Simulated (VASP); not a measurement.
# YCl in VASP: single point with PBE+D3(BJ)

Aim: the single point of YCl with PBE+D3(BJ).

Program: VASP 6.6.1. These are calculated values, not measurements. Logs are shortened: lines on timing, memory, paths and dates and some standing lists are left out, and cuts for length are marked.

## 1. The cell of the first run

The cell holds a slab with vacuum, 8 atoms: a = 3.688 Å, b = 3.688 Å, c = 30.224 Å, α = 90.00°, β = 90.00°, γ = 120.00°.

## 2. Single point, PBE+D3(BJ) (layers slid over each other)

The input, INCAR:

```
PREC = Accurate ; ENCUT = 400
EDIFF = 1E-6 ; ISMEAR = 0
SIGMA = 0.1 ; LREAL = False
LASPH = True ; NELM = 120
ALGO = Normal ; ISIF = 2
LWAVE = False ; LCHARG = True
LDIPOL = True ; IDIPOL = 3
DIPOL = 0.5 0.5 0.418 ; GGA = PE
IVDW = 12 ; LELF = True
LVHAR = True ; LVACPOTAV = True
NBANDS = 46 ; GGA_COMPAT = False
NELMDL = -8
```

The input, KPOINTS:

```
Automatic mesh
0
Gamma
  9 9 1
```

The input, POSCAR:

```
YCl
1.0
    3.6876373172      0.0000000000      0.0000000000
   -1.8438186586      3.1935875966      0.0000000000
    0.0000000000      0.0000000000     30.2242210662
Cl Y
4 4
Direct
    0.0000000000      0.0000000000      0.1488872117
    0.0000000000      0.0000000000      0.3593843001
    0.1666666667      0.6666666667      0.4771706275
    0.1666666667      0.6666666667      0.6876677159
    0.3333333333      0.6666666667      0.2073531718
    0.6666666667      0.3333333333      0.3009183400
    0.5000000000      1.3333333333      0.5356365877
    0.8333333333      1.0000000000      0.6292017558
```

Potentials or basis: VASP PAW PBE potentials, release 64 (Cl, Y_sv).

Started as:

```bash
cat potpaw_PBE.64/Cl/POTCAR potpaw_PBE.64/Y_sv/POTCAR > POTCAR
mpirun -np 1 vasp_std > vasp.out
```

OUTCAR:

```text
PREC = Accurate
   ENCUT = 400
   EDIFF = 1E-6
   ISMEAR = 0
   LREAL = False
   LASPH = True
   NELM = 120
   ISIF = 2
   GGA = PE
   IVDW = 12
   NELMDL = -8
 IVDW          = 12

 ion  position               nearest neighbor table
   1  0.000  0.000  0.149-   5 2.77   5 2.77   5 2.77
   2  0.000  0.000  0.359-   6 2.77   6 2.77   6 2.77
   3  0.167  0.667  0.477-   7 2.77   7 2.77   7 2.77
   4  0.167  0.667  0.688-   8 2.77   8 2.77   8 2.77
   5  0.333  0.667  0.207-   1 2.77   1 2.77   1 2.77   6 3.54   6 3.54   6 3.54
   6  0.667  0.333  0.301-   2 2.77   2 2.77   2 2.77   5 3.54   5 3.54   5 3.54
   7  0.500  0.333  0.536-   3 2.77   3 2.77   3 2.77   8 3.54   8 3.54   8 3.54
   8  0.833  0.000  0.629-   4 2.77   4 2.77   4 2.77   7 3.54   7 3.54   7 3.54

  LATTYP: Found a hexagonal cell.
 ALAT       =     3.6876373172
 C/A-ratio  =     8.1960937225

  Lattice vectors:

 A1 = (   3.6876373172,   0.0000000000,   0.0000000000)
 A2 = (  -1.8438186586,   3.1935875966,   0.0000000000)
 A3 = (   0.0000000000,   0.0000000000,  30.2242210662)

Analysis of symmetry for initial positions (statically):
=====================================================================
 Subroutine PRICEL returns:
 Original cell was already a primitive cell.

 Routine SETGRP: Setting up the symmetry group for a
 hexagonal supercell.

 Subroutine GETGRP returns: Found  2 space group operations
 (whereof  1 operations were pure point group operations)
 out of a pool of 24 trial point group operations.

The static configuration has the point symmetry C_1 .
 The point group associated with its full space group is S_2 .

Analysis of symmetry for dynamics (positions and initial velocities):
=====================================================================
 Subroutine PRICEL returns:
 Original cell was already a primitive cell.

 Routine SETGRP: Setting up the symmetry group for a
 hexagonal supercell.

 Subroutine GETGRP returns: Found  2 space group operations
 (whereof  1 operations were pure point group operations)
 out of a pool of 24 trial point group operations.

The dynamic configuration has the point symmetry C_1 .
 The point group associated with its full space group is S_2 .

 Subroutine INISYM returns: Found  2 space group operations
 (whereof  1 operations are pure point group operations),
 and found     1 'primitive' translations

----------------------------------------------------------------------------------------

[... 116 lines left out ...]
   NUPDOWN=      -1.0000    fix difference up-down
   EMIN   =  10.00;   EMAX   =-10.00  energy-range for DOS
   EFERMI =   0.00;   METHOD = LEGACY
   ISMEAR =     0;   SIGMA  =   0.10  broadening in eV -4-tet -1-fermi 0-gaus
   EFERMI_NEDOS =   21; number of points for ismear=-14 and -15
   IALGO  =     38    algorithm
   IMIX   =      4    mixing-type and parameters
     AMIX     =   0.40;   BMIX     =  1.00
     AMIX_MAG =   1.60;   BMIX_MAG =  1.00
  volume/ion in A,a.u.               =      44.49       300.25
  Fermi-wavevector in a.u.,A,eV,Ry     =   0.961003  1.816033 12.565356  0.923528
  Thomas-Fermi vector in A             =   2.090337
   LORBIT       =      0    0 simple, 1 ext, 2 COOP (PROOUT), +10 PAW based schemes
   GGA     = PE    functional components
   LHFCALC =     F    Hartree Fock is set to
   AEXX    =    0.0000 exact exchange contribution
   IVDW    =    12    specifies the selected vdW correction
   LEPSILON=     F    determine dielectric tensor
   LRPA    =     F    only Hartree local field effects (RPA)
 non-spin polarized calculation
 Gauss-broadening in eV      SIGMA  =   0.10
  energy-cutoff  :      400.00
  volume of cell :      355.94
 maximum number of plane-waves:      6546
   NGX = 13   NGY = 13   NGZ = 99

 dipolmoment           0.000000      0.000000      0.000058 electrons x Angstroem

 number of electron      71.9999996 magnetization

 dipolmoment           0.000000      0.000000     -0.000002 electrons x Angstroem

 Free energy of the ion-electron system (eV)
  ---------------------------------------------------
  ext. energy  EPLUGINS =         0.00000000
  ---------------------------------------------------
  free energy    TOTEN  =       -44.82899464 eV

  energy without entropy =      -44.74839142  energy(sigma->0) =      -44.78869303

 E-fermi :   0.2341     XC(G=0):  -5.9577

 val. band max:        0.2163469561   @ k =  -0.1111  -0.4444   0.0000
 cond. band min:       0.2421160044   @ k =   0.3333   0.3333   0.0000
 fundamental gap:      0.0257690484
 Fermi energy:         0.2340605261

 k-point     1 :       0.0000    0.0000    0.0000
  band No.  band energies     occupation
      1     -42.5962      2.00000
      2     -42.5962      2.00000
      3     -42.5601      2.00000
      4     -42.5601      2.00000
      5     -22.7723      2.00000
      6     -22.7722      2.00000
[... 1165 lines left out ...]
     45       3.6661      0.00000
     46       3.7700      0.00000

 [... further k-points ...]

------------------------ aborting loop because EDIFF is reached ----------------------------------------

 Edisp (eV)   -1.85744

 E8    (eV) :    -0.8672

  FORCE on cell =-STRESS in cart. coord.  units (eV):
  Direction    XX          YY          ZZ          XY          YZ          ZX
  --------------------------------------------------------------------------------------
  -------------------------------------------------------------------------------------
  Total      -0.29541    -0.29378    -0.51033    -0.01001    -0.01178     0.01854
  in kB      -1.32972    -1.32236    -2.29709    -0.04508    -0.05302     0.08345
  external pressure =       -1.65 kB  Pullay stress =        0.00 kB

 VOLUME and BASIS-vectors are now :
 -----------------------------------------------------------------------------
  energy-cutoff  :      400.00
  volume of cell :      355.94
      direct lattice vectors                 reciprocal lattice vectors
     3.687637317  0.000000000  0.000000000     0.271176342  0.156563734  0.000000000
    -1.843818659  3.193587597  0.000000000     0.000000000  0.313127469  0.000000000
     0.000000000  0.000000000 30.224221066     0.000000000  0.000000000  0.033086047

 POSITION                                       TOTAL-FORCE (eV/Angst)
 -----------------------------------------------------------------------------------
      0.00000      0.00000      4.50000         0.000030     -0.000004     -0.002700
      0.00000      0.00000     10.86211        -0.004886      0.003533      0.034210
     -0.61461      2.12906     14.42211         0.004886     -0.003533     -0.034210
     -0.61461      2.12906     20.78422        -0.000030      0.000004      0.002700
     -0.00000      2.12906      6.26709        -0.000132      0.000094      0.011695
      1.84382      1.06453      9.09502        -0.000016     -0.000270      0.024526
      1.22921      1.06453     16.18920         0.000016      0.000270     -0.024526
      3.07303      0.00000     19.01713         0.000132     -0.000094     -0.011695
 -----------------------------------------------------------------------------------
    total drift:                                0.000000      0.000000     -0.000092

  FREE ENERGIE OF THE ION-ELECTRON SYSTEM (eV)
  ---------------------------------------------------
  free  energy   TOTEN  =       -46.6864338156 eV

  energy  without entropy=      -46.6058305936  energy(sigma->0) =      -46.64613220

 vacuum level on the upper side and lower side of the slab         4.991         4.991
```

OSZICAR:

```text
N       E                     dE             d eps       ncg     rms          rms(c)
DAV:   1     0.477627039334E+03    0.47763E+03   -0.29926E+04  4332   0.114E+03
DAV:   2     0.128773254702E+02   -0.46475E+03   -0.45322E+03  4658   0.304E+02
DAV:   3    -0.414003888291E+02   -0.54278E+02   -0.53674E+02  5392   0.790E+01
[... 21 lines left out ...]
DAV:  25    -0.448289750214E+02   -0.10240E-04   -0.43656E-07  2520   0.140E-03    0.324E-03
DAV:  26    -0.448289845540E+02   -0.95325E-05   -0.44633E-07  2568   0.155E-03    0.106E-03
DAV:  27    -0.448289913117E+02   -0.67578E-05   -0.22544E-07  2538   0.100E-03    0.553E-04
DAV:  28    -0.448289941569E+02   -0.28451E-05   -0.11390E-07  2466   0.761E-04    0.505E-04
DAV:  29    -0.448289946437E+02   -0.48686E-06   -0.28897E-08  2174   0.450E-04
   1 F= -.46686434E+02 E0= -.46646132E+02  d E =-.806032E-01
```

It took 27 min on 1 thread of Oxide Virtual Turin-like, shared host; peak memory 0.53 GiB.

What came out:

* Free energy: -46.6864 eV
* Largest force: 0.035 eV/Å
* Band gap on the k mesh: zero (bands 36 and 37 overlap by 0.05 eV)
* Dispersion energy per atom: -0.232 eV

Forces in eV/Å, atoms in the order of the input:
```
Cl   0.000  0.000 -0.003
Cl  -0.005  0.004  0.034
Cl   0.005 -0.004 -0.034
Cl   0.000  0.000  0.003
Y    0.000  0.000  0.012
Y    0.000  0.000  0.025
Y    0.000  0.000 -0.025
Y    0.000  0.000 -0.012
```

Caveat: the cell differs from its parent crystal (layers slid over each other).

The gap in the log of VASP goes by the Fermi energy; the results here count the filled bands.